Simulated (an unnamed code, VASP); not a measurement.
# Cross-check of SnSb between VASP and the unnamed code, part 2 of 2

One calculation is typed for both programs; each brings its own data sets. How far apart do they land? The cell is taken from a series of runs on this material, whose earlier steps may have relaxed, scaled, displaced or heated it; both programs get it as it stands.

VASP 6.6.1 and the unnamed code.

So far: The starting structure; VASP: relaxation of cell and atoms, PBEsol, pair 1; the unnamed code: relaxation of cell and atoms, PBEsol, pair 1; Differences; the unnamed code: relaxation of cell and atoms, PBEsol, pair 2.

## (6) VASP: relaxation of cell and atoms, PBEsol, pair 2

Level of this step: PBEsol; plane waves and PAW (Sn_d, Sb) (VASP).

The same cell, functional, mesh and smearing now go to VASP, with its own data sets.

INCAR reads:

```
SYSTEM = SnSb
PREC = Accurate
ENCUT = 500
EDIFF = 1E-07
NELM = 120
ISMEAR = 1
SIGMA = 0.2
LREAL = .FALSE.
ALGO = Normal
GGA = PS
NBANDS = 25
LORBIT = 11
LWAVE = .FALSE.
LCHARG = .FALSE.
ISIF = 3
IBRION = 2
NSW = 80
EDIFFG = -0.005
LASPH = .TRUE.
GGA_COMPAT = .FALSE.
NELMIN = 4
KPAR = 2
```

POSCAR reads:

```
SnSb
1.0
    5.1384160000      0.0000000000      0.0000000000
    0.0000000000      5.1384160000      0.0000000000
    0.0000000000      0.0000000000      4.1681760000
Sn Sb
2 2
Direct
    0.0000000000      0.0000000000      0.5000000000
    0.5000000000      0.5000000000      0.5000000000
    0.0000000000      0.5000000000      0.8871170507
    0.5000000000      0.0000000000      0.1128829493
```

KPOINTS reads:

```
Automatic mesh
0
Gamma
8 8 10
0 0 0
```

Potentials, in the order of the species: Sn_d and Sb (PBE family, release 64).

Run with:

```console
$ mpirun -np 2 vasp_std
```

Numbers of over 12 decimals in the logs are rounded to 6 here.

Log:

```text
[banner, memory and clock lines left out]
running    2 mpi-ranks, on    1 nodes
[...]
[... a notice as in an earlier step ...]

 LDA part: xc-table for (Slater+PW92), standard interpolation
 POSCAR, INCAR and KPOINTS ok, starting setup
[...]
entering main loop
       N       E                     dE             d eps       ncg     rms          rms(c)
DAV:   1     0.301349493919E+03    0.30135E+03   -0.17622E+04  4509   0.181E+03
DAV:   2     0.153135485906E+02   -0.28604E+03   -0.28173E+03  4788   0.437E+02
DAV:   3    -0.164400349875E+02   -0.31754E+02   -0.31078E+02  5639   0.141E+02
DAV:   4    -0.175876790320E+02   -0.11476E+01   -0.11431E+01  4996   0.291E+01
[...]
DAV:  11    -0.175532032218E+02    0.10837E-06   -0.27191E-06  5626   0.182E-02    0.256E-03
DAV:  12    -0.175532026239E+02    0.59789E-06   -0.53902E-07  5149   0.914E-03    0.675E-04
DAV:  13    -0.175532025998E+02    0.24086E-07   -0.54550E-08  2749   0.183E-03
   1 F= -.17553203E+02 E0= -.17553051E+02  d E =-.175532E+02
[...]
N       E                     dE             d eps       ncg     rms          rms(c)
DAV:   1    -0.175535587333E+02   -0.35611E-03   -0.81207E-03  5401   0.120E+00    0.100E-01
DAV:   2    -0.175532892830E+02    0.26945E-03   -0.50863E-04  5410   0.312E-01    0.456E-02
DAV:   3    -0.175532199823E+02    0.69301E-04   -0.20785E-04  5565   0.188E-01    0.630E-03
DAV:   4    -0.175532162099E+02    0.37724E-05   -0.94163E-06  5126   0.294E-02    0.262E-03
DAV:   5    -0.175532148842E+02    0.13256E-05   -0.63817E-07  4974   0.671E-03    0.130E-03
DAV:   6    -0.175532146595E+02    0.22472E-06   -0.22362E-07  3265   0.675E-03    0.430E-04
DAV:   7    -0.175532146196E+02    0.39861E-07   -0.16118E-08  2431   0.167E-03
   2 F= -.17553215E+02 E0= -.17553063E+02  d E =-.120198E-04
 trial-energy change:   -0.000012  1 .order   -0.000012   -0.000039    0.000015
 step:   0.7277(harm=  0.7277)  dis= 0.00032  next Energy=   -17.553217 (dE=-0.142E-04)
 reached required accuracy - stopping structural energy minimisation
```

OUTCAR, selected parts (step 6):

```text
  Total       -0.0188670     -0.0188670     -0.0129099      0.0000000     -0.0000000      0.0000000
  in kB       -0.2743808     -0.2743808     -0.1877467      0.0000000     -0.0000000      0.0000000
  external PRESSURE =      -0.2455028 kB  Pullay stress =       0.0000000 kB

 POSITION                                       TOTAL-FORCE (eV/Angst)
 -----------------------------------------------------------------------------------
      0.00000      0.00000      2.08469        -0.000000      0.000000      0.000000
      2.57019      2.57019      2.08469         0.000000      0.000000      0.000000
      5.14037      2.57019      3.69917        -0.000000      0.000000      0.003939
      2.57019      0.00000      0.47021        -0.000000     -0.000000     -0.003939
 -----------------------------------------------------------------------------------
    total drift:                               -0.000000      0.000000     -0.000000

  FREE ENERGIE OF THE ION-ELECTRON SYSTEM (eV)
  ---------------------------------------------------
  free  energy   TOTEN  =       -17.5532146196 eV

  energy  without entropy=      -17.5527589343  energy(sigma->0) =      -17.55306272

[... 1 part as in an earlier step ...]

[... 3 further parts left out ...]
[key lines of the parts left out:]
E-fermi :   7.8529
```

The run keeps the 16 symmetry operations of its start, so it cannot find a distortion of lower symmetry.

## (7) Side by side

What differs besides the data sets and the points named for the pairs above, as far as they apply: the data sets hold 58 valence electrons in the unnamed code (on its PAW soft_1 files) and 38 in VASP. Total energies have different zeros and are not compared.

Compared:

| quantity | unnamed code | VASP | difference |
| --- | --- | --- | --- |
| volume (Å³) | 110.17 | 110.17 | +0.00 % |
| edge a after relaxation, in the typed setting (Å) | 5.139 | 5.140 | -0.02 % |
| edge c after relaxation, in the typed setting (Å) | 4.171 | 4.169 | +0.04 % |

## (8) VASP: relaxation of cell and atoms, PBEsol, pair 3

The relaxed volume is the usual yardstick between codes: in a stiff, nearly cubic crystal its relative difference is about their pressure difference at one cell divided by the bulk modulus. This pair takes another cell of the material, with 8 atoms against 4 for the pair before.

INCAR, as its differences from that of step 6:

```diff
@@ -10,3 +10,3 @@
 GGA = PS
-NBANDS = 25
+NBANDS = 47
 LORBIT = 11
```

POSCAR reads:

```
SnSb
1.0
    3.7234060000     -5.4202710000      0.0000000000
    3.7234060000      5.4202710000      0.0000000000
    0.0000000000      0.0000000000      5.4025560000
Sn Sb
4 4
Direct
    0.9149148693      0.6271442025      0.2500000000
    0.0850852650      0.3728559318      0.7500000000
    0.3728559318      0.0850852650      0.2500000000
    0.6271442025      0.9149148693      0.7500000000
    0.5682802576      0.4317197424      0.7500000000
    0.8561865265      0.1438134735      0.2500000000
    0.1438134735      0.8561865265      0.7500000000
    0.4317197424      0.5682802576      0.2500000000
```

KPOINTS reads:

```
Automatic mesh
0
Gamma
6 6 8
0 0 0
```

Run with:

```console
$ mpirun -np 2 vasp_std
```

Log:

```text
[banner, memory and clock lines left out]
running    2 mpi-ranks, on    1 nodes
[...]
[... a notice as in an earlier step ...]

 LDA part: xc-table for (Slater+PW92), standard interpolation
 POSCAR, INCAR and KPOINTS ok, starting setup
[...]
entering main loop
       N       E                     dE             d eps       ncg     rms          rms(c)
DAV:   1     0.756245140042E+03    0.75625E+03   -0.33394E+04  6338   0.195E+03
DAV:   2     0.774861195323E+02   -0.67876E+03   -0.66439E+03  6197   0.553E+02
DAV:   3    -0.282253625650E+02   -0.10571E+03   -0.10157E+03  6931   0.186E+02
DAV:   4    -0.346651602531E+02   -0.64398E+01   -0.62829E+01  7261   0.463E+01
[...]
DAV:  12    -0.347622907665E+02    0.18214E-05   -0.15904E-06  7661   0.116E-02    0.148E-03
DAV:  13    -0.347622905491E+02    0.21739E-06   -0.17457E-07  4709   0.233E-03    0.539E-04
DAV:  14    -0.347622905067E+02    0.42415E-07   -0.27144E-08  4175   0.118E-03
   1 F= -.34762291E+02 E0= -.34762748E+02  d E =-.347623E+02
[... from here on, the cycles between the ionic steps are left out ...]
   2 F= -.34762349E+02 E0= -.34762815E+02  d E =-.588476E-04
   3 F= -.34762379E+02 E0= -.34762856E+02  d E =-.885214E-04
   4 F= -.34762415E+02 E0= -.34762884E+02  d E =-.357723E-04
   5 F= -.34762443E+02 E0= -.34762898E+02  d E =-.637210E-04
[...]
reached required accuracy - stopping structural energy minimisation
```

From OUTCAR (step 8):

```text
  Total        0.0328913     -0.0363523      0.0194246      0.0000000     -0.0000000      0.0000000
  in kB        0.2418472     -0.2672957      0.1428278      0.0000000     -0.0000000      0.0000000
  external PRESSURE =       0.0391264 kB  Pullay stress =       0.0000000 kB

 POSITION                                       TOTAL-FORCE (eV/Angst)
 -----------------------------------------------------------------------------------
      5.74156     -1.55920      1.35039        -0.003460      0.002323     -0.000000
      1.70322      1.55920      4.05117         0.003460     -0.002323      0.000000
      1.70322     -1.55920      1.35039         0.003460      0.002323     -0.000000
      5.74156      1.55920      4.05117        -0.003460     -0.002323      0.000000
      3.72239     -0.74481      4.05117         0.000000     -0.001618      0.000000
      3.72239     -3.86297      1.35039         0.000000     -0.003382      0.000000
      3.72239      3.86297      4.05117         0.000000      0.003382     -0.000000
      3.72239      0.74481      1.35039         0.000000      0.001618     -0.000000
 -----------------------------------------------------------------------------------
    total drift:                               -0.000457     -0.000366      0.000002

  FREE ENERGIE OF THE ION-ELECTRON SYSTEM (eV)
  ---------------------------------------------------
  free  energy   TOTEN  =       -34.7624427491 eV

  energy  without entropy=      -34.7638076003  energy(sigma->0) =      -34.76289770

[... 1 part as in an earlier step ...]

[... 3 further parts left out ...]
[key lines of the parts left out:]
E-fermi :   8.0133
```

The run keeps the 8 symmetry operations of its start, so it cannot find a distortion of lower symmetry.

## (9) the unnamed code: relaxation of cell and atoms, PBEsol, pair 3

The same cell, functional, mesh and smearing now go to the unnamed code, which takes its cutoff from its data sets.

The cell is taken from a series of runs on this material, whose earlier steps may have relaxed, scaled, displaced or heated it; both programs get it as it stands.

input.yaml reads:

```yaml
crystal:
  lattice:
    - [3.72340643, -5.4202714477, 0.0]
    - [3.72340643, 5.4202714477, 0.0]
    - [0.0, 0.0, 5.4025564817]
  atoms:
    - { symbol: Sn, position: [0.9149147439, 0.6271440578, 0.25] }
    - { symbol: Sn, position: [0.0850852561, 0.3728559422, 0.75] }
    - { symbol: Sn, position: [0.3728559422, 0.0850852561, 0.25] }
    - { symbol: Sn, position: [0.6271440578, 0.9149147439, 0.75] }
    - { symbol: Sb, position: [0.5682802935, 0.4317197065, 0.75] }
    - { symbol: Sb, position: [0.8561865037, 0.1438134963, 0.25] }
    - { symbol: Sb, position: [0.1438134963, 0.8561865037, 0.75] }
    - { symbol: Sb, position: [0.4317197065, 0.5682802935, 0.25] }
kpoints:
  mp_grid: { grid: [6, 6, 8] }
hamiltonian:
  xc: pbesol
  pseudopotentials: { kind: paw, paw: { folder: soft_1 }, xc_functional: pbe }
scf:
  occupations: { method: methfessel_paxton, width: 0.2 }
output:
  forces: true
  stress: true
  eigenvalues: true
relax:
  adjacent_minimum: "off"
  f_tol: 0.001
  max_steps: 60
  cell: { stress_tol: 0.01 }
```

Run with:

```console
$ dft run input.yaml --threads 4 --pin off --max-ram 10240MiB --backend cpu --events-out ev --progress --plain --runs-dir out
```

Log:

```text
[...]
Crystal: 8 atoms, lattice volume = 218.067 Å³
Basis set: ecut = 420 eV, 4249 PW (Γ), exchange–correlation on 90×90×80 points (8 copies of the dense FFT grid, shifted against one another)
Bands: 70, of which v1, the nominal top of the filled ones, is band 58 counted from 1 (57 counted from 0)
Symmetry: 8 space group operations
[...]
k-points: 65 of 288
[...]
- [0.0, 0.0, 5.4025564817]
  atoms:
    - { symbol: Sn, position: [0.914876, 0.627108, 0.25] }
    - { symbol: Sn, position: [0.085124, 0.372892, 0.75] }
    - { symbol: Sn, position: [0.372892, 0.085124, 0.25] }
    - { symbol: Sn, position: [0.627108, 0.914876, 0.75] }
    - { symbol: Sb, position: [0.568291, 0.431709, 0.75] }
    - { symbol: Sb, position: [0.856234, 0.143766, 0.25] }
    - { symbol: Sb, position: [0.143766, 0.856234, 0.75] }
    - { symbol: Sb, position: [0.431709, 0.568291, 0.25] }
[key lines of the parts left out:]
SCF converged after 9 iterations
Free energy (F): -49431.541337 eV
Fermi energy:    11.088445 eV
P = ⅓ Tr σ = -0.0034 GPa (-0.034 kbar)
```

Wall time 75 s (4 threads of Arm Neoverse V1, shared host); peak memory 1.1 GiB.

## (10) Comparison

What differs besides the data sets and the points named for the pairs above, as far as they apply: the data sets hold 116 valence electrons in the unnamed code (on its PAW soft_1 files) and 76 in VASP. Total energies have different zeros and are not compared.

Compared:

| quantity | unnamed code | VASP | difference |
| --- | --- | --- | --- |
| volume (Å³) | 218.07 | 217.90 | +0.08 % |
| edge a after relaxation, in the typed setting (Å) | 6.576 | 6.574 | +0.03 % |
| edge c after relaxation, in the typed setting (Å) | 5.403 | 5.402 | +0.02 % |

## (11) What came out

```yaml
difference_in_volume_relaxation_of_cell_and_atoms_pbesol_pair_1: 0.0077 %
difference_in_edge_c_after_relaxation_in_the_typed_setting_relaxation_of_cell_and_atoms_pbesol_pair_2: 0.038 %
difference_in_volume_relaxation_of_cell_and_atoms_pbesol_pair_3: 0.078 %
```

**Reading.** The difference in volume is 0.078 % (relaxation of cell and atoms, PBEsol, pair 3), within the 1.2 % picked in this series as the mark of a large difference, as far as the stopping tolerances let one tell. The data sets hold unlike numbers of valence electrons (29 in the unnamed code and 19 in VASP, 58 in the unnamed code and 38 in VASP and 116 in the unnamed code and 76 in VASP), so part of the differences may come from the potentials. 2 further pairs of this series are not shown here. How closely two codes agree says nothing of how well the functional describes the real material.

[Lines on the potential files, build, host, timing and source positions are cut from VASP's logs without a mark.]

[Logs are printed without paths, hosts, clocks, repeated set-up lines and the standing remarks that a program may print on its own settings, such as how far it seeks lower states.]

[Hosts, paths, dates, database ids (printed as entryN), source tags and the programs' standing remarks are cut or masked in the printed files.]

[VASP runs that did not converge can be left out without a line of their own.]
